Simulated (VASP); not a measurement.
# InSe: formation energy of a vacancy on the Se site

Aim: the formation energy and local structure of a vacancy on the Se site in InSe. The start is a cell from a database of measured crystal structures.

Main program and level: VASP 6.6.1; r2SCAN; plane waves and PAW (In, Se), in the first sound run; inputs show where later runs differ.

The database entry behind the starting cell differs from later determinations by our own check (c about 1.7 % long), so it need not match the best structure at ambient conditions.

## Step 1: The host crystal

It takes space group P6_3/mmc (No. 194, hexagonal). The conventional cell has a = 4.050 Å, b = 4.050 Å, c = 16.930 Å, α = 90.00°, β = 90.00°, γ = 120.00°. In has 3 Se at 2.52 Å nearest. Nearest to Se lie 3 In at 2.52 Å. Farther neighbours and most contacts between anions are not listed.

As a file:

```cif
data_structure
_symmetry_space_group_name_H-M 'P6_3/mmc'
_symmetry_Int_Tables_number 194
_cell_length_a 4.0500
_cell_length_b 4.0500
_cell_length_c 16.9300
_cell_angle_alpha 90.000
_cell_angle_beta 90.000
_cell_angle_gamma 120.000
_cell_volume 240.49
loop_
_atom_site_label
_atom_site_type_symbol
_atom_site_symmetry_multiplicity
_atom_site_Wyckoff_symbol
_atom_site_fract_x
_atom_site_fract_y
_atom_site_fract_z
_atom_site_occupancy
In1 In 4 f 0.66667 0.33333 0.84300 1
Se1 Se 4 f 0.66667 0.33333 0.39800 1
```

## Step 2: The host at zero pressure

First cell and atoms are relaxed at a raised cutoff, so that later runs start from this functional's own cell.

INCAR reads:

```
SYSTEM = InSe
PREC = Accurate
ENCUT = 350
EDIFF = 1E-06
NELM = 120
ISMEAR = 0
SIGMA = 0.05
LREAL = .FALSE.
ALGO = Normal
METAGGA = R2SCAN
LASPH = .TRUE.
NBANDS = 26
LORBIT = 11
LWAVE = .FALSE.
LCHARG = .FALSE.
KPAR = 4
IBRION = 2
NSW = 40
ISIF = 3
EDIFFG = -0.02
POTIM = 0.4
```

POSCAR reads:

```
InSe
1.0
    4.0500000000      0.0000000000      0.0000000000
   -2.0250000000      3.5074028853      0.0000000000
    0.0000000000      0.0000000000     16.9300000000
In Se
4 4
Direct
    0.6666666667      0.3333333333      0.8430000000
    0.3333333333      0.6666666667      0.3430000000
    0.6666666667      0.3333333333      0.6570000000
    0.3333333333      0.6666666667      0.1570000000
    0.6666666667      0.3333333333      0.3980000000
    0.3333333333      0.6666666667      0.8980000000
    0.6666666667      0.3333333333      0.1020000000
    0.3333333333      0.6666666667      0.6020000000
```

KPOINTS reads:

```
Automatic mesh
0
Gamma
5 5 2
0 0 0
```

PAW data sets: In and Se (PBE family, release 64).

On the command line:

```
> mpirun -np 4 vasp_std
```

The log of the run:

```text
[banner, memory and clock lines left out]
running    4 mpi-ranks, on    1 nodes
 distrk:  each k-point on    1 cores,    4 groups
 distr:  one band on    1 cores,    1 groups

 POSCAR found type information on POSCAR InSe
 POSCAR found :  2 types and       8 ions
|                                                                             |
|               ----> ADVICE to this user running VASP <----                  |
|                                                                             |
|     You enforced a specific xc type in the INCAR file but a different       |
|     [... a line on the potential file left out ...]
|     I HOPE YOU KNOW WHAT YOU ARE DOING!                                     |
|                                                                             |

 LDA part: xc-table for (None), standard interpolation
 POSCAR, INCAR and KPOINTS ok, starting setup
 FFT: planning ... GRIDC
 FFT: planning ... GRID_SOFT
 FFT: planning ... GRID
 WAVECAR not read
 entering main loop
       N       E                     dE             d eps       ncg     rms          rms(c)
DAV:   1     0.372473400666E+02    0.37247E+02   -0.10861E+04   520   0.833E+02
DAV:   2    -0.140223035354E+03   -0.17747E+03   -0.17137E+03   692   0.160E+02
DAV:   3    -0.155829982447E+03   -0.15607E+02   -0.15528E+02   666   0.537E+01
DAV:   4    -0.156058403602E+03   -0.22842E+00   -0.22810E+00   656   0.742E+00
DAV:   5    -0.156061874879E+03   -0.34713E-02   -0.34687E-02   676   0.874E-01    0.107E+01
DAV:   6    -0.151043996129E+03    0.50179E+01   -0.27860E+00   586   0.758E+00    0.734E+00
DAV:   7    -0.150994632026E+03    0.49364E-01   -0.12654E+00   596   0.440E+00    0.124E+00
DAV:   8    -0.150976842991E+03    0.17789E-01   -0.96580E-02   646   0.137E+00    0.727E-01
DAV:   9    -0.150979822480E+03   -0.29795E-02   -0.16467E-02   598   0.520E-01    0.259E-01
DAV:  10    -0.150979997549E+03   -0.17507E-03   -0.25131E-03   642   0.223E-01    0.953E-02
DAV:  11    -0.150980128674E+03   -0.13112E-03   -0.27007E-04   612   0.805E-02    0.275E-02
DAV:  12    -0.150980144430E+03   -0.15756E-04   -0.27732E-05   650   0.286E-02    0.632E-03
DAV:  13    -0.150980148964E+03   -0.45342E-05   -0.69356E-06   630   0.125E-02    0.405E-03
DAV:  14    -0.150980148232E+03    0.73235E-06   -0.78219E-07   316   0.422E-03
   1 F= -.15098015E+03 E0= -.15097960E+03  d E =-.150980E+03
 curvature:   0.00 expect dE= 0.000E+00 dE for cont linesearch  0.000E+00
 trial: gam= 0.00000 g(F)=  0.219E+01 g(S)=  0.228E+01 ort = 0.000E+00 (trialstep = 0.100E+01)
 search vector abs. value=  0.447E+01
 bond charge predicted
       N       E                     dE             d eps       ncg     rms          rms(c)
DAV:   1    -0.153149001142E+03   -0.21689E+01   -0.83954E+01   544   0.380E+01    0.800E+00
DAV:   2    -0.152448707529E+03    0.70029E+00   -0.63511E+00   596   0.114E+01    0.409E+00
DAV:   3    -0.152307083835E+03    0.14162E+00   -0.11750E+00   544   0.390E+00    0.190E+00
DAV:   4    -0.152279085107E+03    0.27999E-01   -0.51193E-02   598   0.122E+00    0.818E-01
DAV:   5    -0.152271273309E+03    0.78118E-02   -0.20244E-02   556   0.675E-01    0.428E-01
DAV:   6    -0.152271778232E+03   -0.50492E-03   -0.18258E-03   594   0.165E-01    0.139E-01
DAV:   7    -0.152271484011E+03    0.29422E-03   -0.11993E-03   558   0.164E-01    0.470E-02
DAV:   8    -0.152271500681E+03   -0.16670E-04   -0.31493E-05   600   0.249E-02    0.269E-02
DAV:   9    -0.152271509291E+03   -0.86103E-05   -0.11071E-05   544   0.162E-02    0.328E-03
DAV:  10    -0.152271509689E+03   -0.39736E-06   -0.32080E-07   318   0.282E-03
   2 F= -.15227151E+03 E0= -.15227151E+03  d E =-.129136E+01
[... from here on, the cycles between the ionic steps are left out ...]
   3 F= -.15245085E+03 E0= -.15245084E+03  d E =-.147070E+01
   4 F= -.15270209E+03 E0= -.15270152E+03  d E =-.251238E+00
   5 F= -.15279712E+03 E0= -.15279711E+03  d E =-.346266E+00
   6 F= -.15279891E+03 E0= -.15279890E+03  d E =-.348056E+00
   7 F= -.15287391E+03 E0= -.15287391E+03  d E =-.750062E-01
   8 F= -.15289564E+03 E0= -.15289564E+03  d E =-.967331E-01
   9 F= -.15291327E+03 E0= -.15291327E+03  d E =-.176264E-01
  10 F= -.15291873E+03 E0= -.15291873E+03  d E =-.230942E-01
  11 F= -.15291917E+03 E0= -.15291917E+03  d E =-.433726E-03
  12 F= -.15291940E+03 E0= -.15291940E+03  d E =-.666911E-03
  13 F= -.15291970E+03 E0= -.15291970E+03  d E =-.301332E-03
  14 F= -.15292046E+03 E0= -.15292046E+03  d E =-.105985E-02
  15 F= -.15292133E+03 E0= -.15292133E+03  d E =-.192884E-02
  16 F= -.15292144E+03 E0= -.15292144E+03  d E =-.204497E-02
  17 F= -.15292167E+03 E0= -.15292167E+03  d E =-.227808E-03
  18 F= -.15292224E+03 E0= -.15292224E+03  d E =-.795403E-03
 curvature:  -3.09 expect dE=-0.305E-02 dE for cont linesearch -0.326E-03
 ZBRENT: increasing intervall
 opt :   1.0978  next Energy=  -152.922896 (dE=-0.145E-02)
 bond charge predicted
       N       E                     dE             d eps       ncg     rms          rms(c)
DAV:   1    -0.152923248846E+03   -0.10084E-02   -0.29463E-01   520   0.226E+00    0.271E-01
DAV:   2    -0.152923447096E+03   -0.19825E-03   -0.14719E-02   532   0.545E-01    0.149E-01
DAV:   3    -0.152923109947E+03    0.33715E-03   -0.93274E-04   584   0.131E-01    0.928E-02
DAV:   4    -0.152922899721E+03    0.21023E-03   -0.38336E-04   562   0.885E-02    0.338E-02
DAV:   5    -0.152922877547E+03    0.22174E-04   -0.99258E-05   636   0.433E-02    0.206E-02
DAV:   6    -0.152922875029E+03    0.25174E-05   -0.51860E-06   592   0.113E-02    0.659E-03
DAV:   7    -0.152922872650E+03    0.23792E-05   -0.40073E-06   520   0.936E-03    0.252E-03
DAV:   8    -0.152922872605E+03    0.45311E-07   -0.35978E-07   276   0.262E-03
  19 F= -.15292287E+03 E0= -.15292287E+03  d E =-.142763E-02
 curvature:  -6.21 expect dE=-0.555E-03 dE for cont linesearch -0.722E-04
 trial: gam=-0.14594 g(F)=  0.561E-06 g(S)=  0.887E-04 ort = 0.502E-03 (trialstep = 0.307E+00)
 search vector abs. value=  0.404E-03
 reached required accuracy - stopping structural energy minimisation
```

The job ended after 8.5 min (4 MPI ranks of AMD EPYC 9R45, shared host; peak memory 1.2 GiB).

The logs omit lines about the potential files and the build; timing stands in the text.

Parts of OUTCAR (step 2):

```text
ion  position               nearest neighbor table
   1  0.667  0.333  0.843-   6 2.52   6 2.52   6 2.52   3 3.15
   2  0.333  0.667  0.343-   5 2.52   5 2.52   5 2.52   4 3.15
   3  0.667  0.333  0.657-   8 2.52   8 2.52   8 2.52   1 3.15
   4  0.333  0.667  0.157-   7 2.52   7 2.52   7 2.52   2 3.15
   5  0.667  0.333  0.398-   2 2.52   2 2.52   2 2.52
   6  0.333  0.667  0.898-   1 2.52   1 2.52   1 2.52
   7  0.667  0.333  0.102-   4 2.52   4 2.52   4 2.52
   8  0.333  0.667  0.602-   3 2.52   3 2.52   3 2.52

  LATTYP: Found a hexagonal cell.
 ALAT       =     4.0500000000
 C/A-ratio  =     4.1802469136

 Subroutine GETGRP returns: Found 24 space group operations
 (whereof 12 operations were pure point group operations)

The static configuration has the point symmetry D_3d.
 The point group associated with its full space group is D_6h.

 Found     10 irreducible k-points:

   k-points           NKPTS =     10   k-points in BZ     NKDIM =     10   number of bands    NBANDS=     26

   dimension x,y,z NGX =    28 NGY =   28 NGZ =  108
   dimension x,y,z NGXF=    56 NGYF=   56 NGZF=  216

   ENCUT  =  350.0 eV  25.72 Ry    5.07 a.u.   6.18  6.18 25.83*2*pi/ulx,y,z

   NELECT =      36.0000    total number of electrons

 k-points in reciprocal lattice and weights: Automatic mesh
   0.00000000  0.00000000  0.00000000       0.020
   0.20000000  0.00000000  0.00000000       0.120
   0.40000000 -0.00000000  0.00000000       0.120
   0.20000000  0.20000000  0.00000000       0.120
   0.40000000  0.20000000  0.00000000       0.120
   0.00000000  0.00000000  0.50000000       0.020
   0.20000000  0.00000000  0.50000000       0.120
   0.40000000 -0.00000000  0.50000000       0.120
   0.20000000  0.20000000  0.50000000       0.120
   0.40000000  0.20000000  0.50000000       0.120

 average (electrostatic) potential at core
       1 -43.7379       2 -43.7379       3 -43.7379       4 -43.7379       5 -59.9963
       6 -59.9963       7 -59.9963       8 -59.9963

 E-fermi :   2.4152

 k-point     1 :       0.0000    0.0000    0.0000
  band No.  band energies     occupation
    ...
     14       0.9883      2.00000
     15       0.9883      2.00000
     16       1.0678      2.00000
     17       1.0678      2.00000
     18       2.2067      2.00000
     19       3.0993      0.00000
     20       4.0957      0.00000
     21       4.7858      0.00000
     22       4.8055      0.00000
     23       6.8266      0.00000
    ...

 k-point     2 :       0.2000    0.0000    0.0000
  band No.  band energies     occupation
    ...
     14       0.5624      2.00000
     15       0.5907      2.00000
     16       0.7188      2.00000
     17       1.3271      2.00000
     18       1.8871      2.00000
     19       4.4435      0.00000
     20       4.7078      0.00000
     21       4.9987      0.00000
     22       5.3220      0.00000
     23       6.4417      0.00000
    ...

 k-point     3 :       0.4000   -0.0000    0.0000
  band No.  band energies     occupation
    ...
     14       0.0510      2.00000
     15       0.2194      2.00000
     16       0.2320      2.00000
     17       0.7182      2.00000
     18       1.0444      2.00000
     19       3.9196      0.00000
     20       4.0765      0.00000
     21       4.4750      0.00000
     22       4.5811      0.00000
     23       6.1513      0.00000
    ...

  Total        0.0877275      0.0877275      0.0547944      0.0000000     -0.0000000      0.0000000
  in kB        0.5699279      0.5699279      0.3559755      0.0000000     -0.0000000      0.0000000
  external PRESSURE =       0.4986104 kB  Pullay stress =       0.0000000 kB

  energy-cutoff  :      350.00
  volume of cell :      246.62
      direct lattice vectors                 reciprocal lattice vectors
     4.052719266 -0.000000000  0.000000000     0.246747908  0.142459971 -0.000000000
    -2.026359633  3.509757839  0.000000000     0.000000000  0.284919942  0.000000000
     0.000000000 -0.000000000 17.338155348    -0.000000000 -0.000000000  0.057676263

 POSITION                                       TOTAL-FORCE (eV/Angst)
 -----------------------------------------------------------------------------------
      2.02636      1.16992     14.39799        -0.000000      0.000000     -0.000189
     -0.00000      2.33984      5.72891         0.000000     -0.000000     -0.000189
      2.02636      1.16992     11.60924        -0.000000      0.000000      0.000189
     -0.00000      2.33984      2.94017         0.000000     -0.000000      0.000189
      2.02636      1.16992      6.99558         0.000000     -0.000000     -0.001897
     -0.00000      2.33984     15.66465         0.000000     -0.000000     -0.001897
      2.02636      1.16992      1.67350        -0.000000      0.000000      0.001897
     -0.00000      2.33984     10.34258        -0.000000      0.000000      0.001897
 -----------------------------------------------------------------------------------
    total drift:                               -0.000000      0.000000      0.000000

  FREE ENERGIE OF THE ION-ELECTRON SYSTEM (eV)
  ---------------------------------------------------
  free  energy   TOTEN  =      -152.9228726048 eV

  energy  without entropy=     -152.9228726048  energy(sigma->0) =     -152.92287260

 reached required accuracy - stopping structural energy minimisation

 total charge
# of ion       s       p       d       tot
------------------------------------------
    1        1.159   1.253   0.187   2.599
    2        1.159   1.253   0.187   2.599
    3        1.159   1.253   0.187   2.599
    4        1.159   1.253   0.187   2.599
    5        1.468   2.382   0.019   3.869
    6        1.468   2.382   0.019   3.869
    7        1.468   2.382   0.019   3.869
    8        1.468   2.382   0.019   3.869
--------------------------------------------------
tot         10.509  14.540   0.823  25.871

[... 3 further parts left out ...]
```

CONTCAR:

```
InSe
   1.00000000000000
     4.0527192663025060   -0.0000000000000000    0.0000000000000000
    -2.0263596331512530    3.5097578389979733    0.0000000000000000
     0.0000000000000000   -0.0000000000000000   17.3381553479163379
  In              Se
     4     4
Direct
     0.6666666667000030    0.3333333332999970    0.8304221672621322
     0.3333333332999970    0.6666666667000030    0.3304221672621321
     0.6666666667000030    0.3333333332999970    0.6695778327378678
     0.3333333332999970    0.6666666667000030    0.1695778327378679
     0.6666666667000030    0.3333333332999970    0.4034787476950265
     0.3333333332999970    0.6666666667000030    0.9034787476950266
     0.6666666667000030    0.3333333332999970    0.0965212523049734
     0.3333333332999970    0.6666666667000030    0.5965212523049734
```

The gap is read on the k-mesh alone, so it is an upper bound where the band edges lie off the mesh. The PAW data sets were made with PBE, which is usual practice but a small mismatch for other functionals. The data set In keeps the semicore shell frozen, which is cheaper and a little less accurate. The run keeps the 24 symmetry operations of its start, so it cannot find a distortion of lower symmetry.

Relaxation path:

```csv
step,energy less that of the first step (eV),largest force (eV/Å),pressure (GPa),volume (Å³)
1,0.0000,3.1125,7.13,240.49
2,-1.2914,0.2374,-4.22,279.31
3,-1.4707,0.9504,-2.11,267.80
4,-1.7219,0.5229,-1.35,258.01
5,-1.8170,0.2108,-0.13,247.31
6,-1.8188,0.1771,-0.32,248.76
7,-1.8938,0.2092,0.35,244.72
8,-1.9155,0.2366,1.00,241.20
9,-1.9331,0.1585,-0.46,245.62
10,-1.9386,0.0447,0.00,244.18
11,-1.9390,0.0314,0.00,244.18
12,-1.9393,0.0386,0.02,244.18
13,-1.9396,0.0341,0.03,244.22
14,-1.9403,0.0198,0.09,244.36
15,-1.9412,0.0097,0.19,244.64
16,-1.9413,0.0227,0.25,244.78
17,-1.9415,0.0205,0.23,244.96
18,-1.9421,0.0129,0.17,245.52
19,-1.9427,0.0019,0.05,246.62
```

```csv
"conventional cell, symmetrised",before,after,change
a (Å),4.050,4.053,+0.1 %
b (Å),4.050,4.053,+0.1 %
c (Å),16.930,17.338,+2.4 %
volume (Å³/atom),30.06,30.83,+2.5 %
```

The atoms that moved most (Å, as changes of fractional coordinates times the final cell):

```csv
atom,dx,dy,dz,length
In4,0.000,0.000,0.218,0.218
In3,0.000,0.000,0.218,0.218
In2,0.000,0.000,-0.218,0.218
In1,0.000,0.000,-0.218,0.218
Se7,0.000,0.000,-0.095,0.095
Se5,0.000,0.000,0.095,0.095
Se6,0.000,0.000,0.095,0.095
Se8,0.000,0.000,-0.095,0.095
```

The relaxed structure:

```cif
data_structure
_symmetry_space_group_name_H-M 'P 1'
_symmetry_Int_Tables_number 1
_cell_length_a 4.0527
_cell_length_b 4.0527
_cell_length_c 17.3382
_cell_angle_alpha 90.000
_cell_angle_beta 90.000
_cell_angle_gamma 120.000
_cell_volume 246.62
loop_
_atom_site_label
_atom_site_type_symbol
_atom_site_fract_x
_atom_site_fract_y
_atom_site_fract_z
_atom_site_occupancy
In1 In 0.66667 0.33333 0.83042 1
In2 In 0.33333 0.66667 0.33042 1
In3 In 0.66667 0.33333 0.66958 1
In4 In 0.33333 0.66667 0.16958 1
Se5 Se 0.66667 0.33333 0.40348 1
Se6 Se 0.33333 0.66667 0.90348 1
Se7 Se 0.66667 0.33333 0.09652 1
Se8 Se 0.33333 0.66667 0.59652 1
```

A gap read on the k-mesh alone can miss the band edges.

Numbers from this step:

```
electronic cycles                               : 146
electrons                                       : 36
free energy (TOTEN)                             : -152.9229 eV
Fermi energy                                    : 2.415 eV
labelled metallic, from the levels on this mesh : no
gap on the k-mesh                               : 0.8926 eV
least direct gap on the k-mesh                  : 0.8926 eV
```

The run ended after 19 ionic steps, 1.943 eV below its first step, once forces and stress met EDIFFG = -0.02.

(Part 1 of 7 ends here.)

[Lines on the potential files, build, host, timing and source positions are cut from VASP's logs without a mark.]

[Logs are printed without paths, hosts, clocks, repeated set-up lines and the standing remarks that a program may print on its own settings, such as how far it seeks lower states.]

[Hosts, paths, dates, database ids (printed as entryN), source tags and the programs' standing remarks are cut or masked in the printed files.]

[In band tables of VASP the shares of atoms and orbitals are scaled to a sum of 1 inside the atoms' spheres.]

[Runs that stopped without an error message from VASP are left out.]
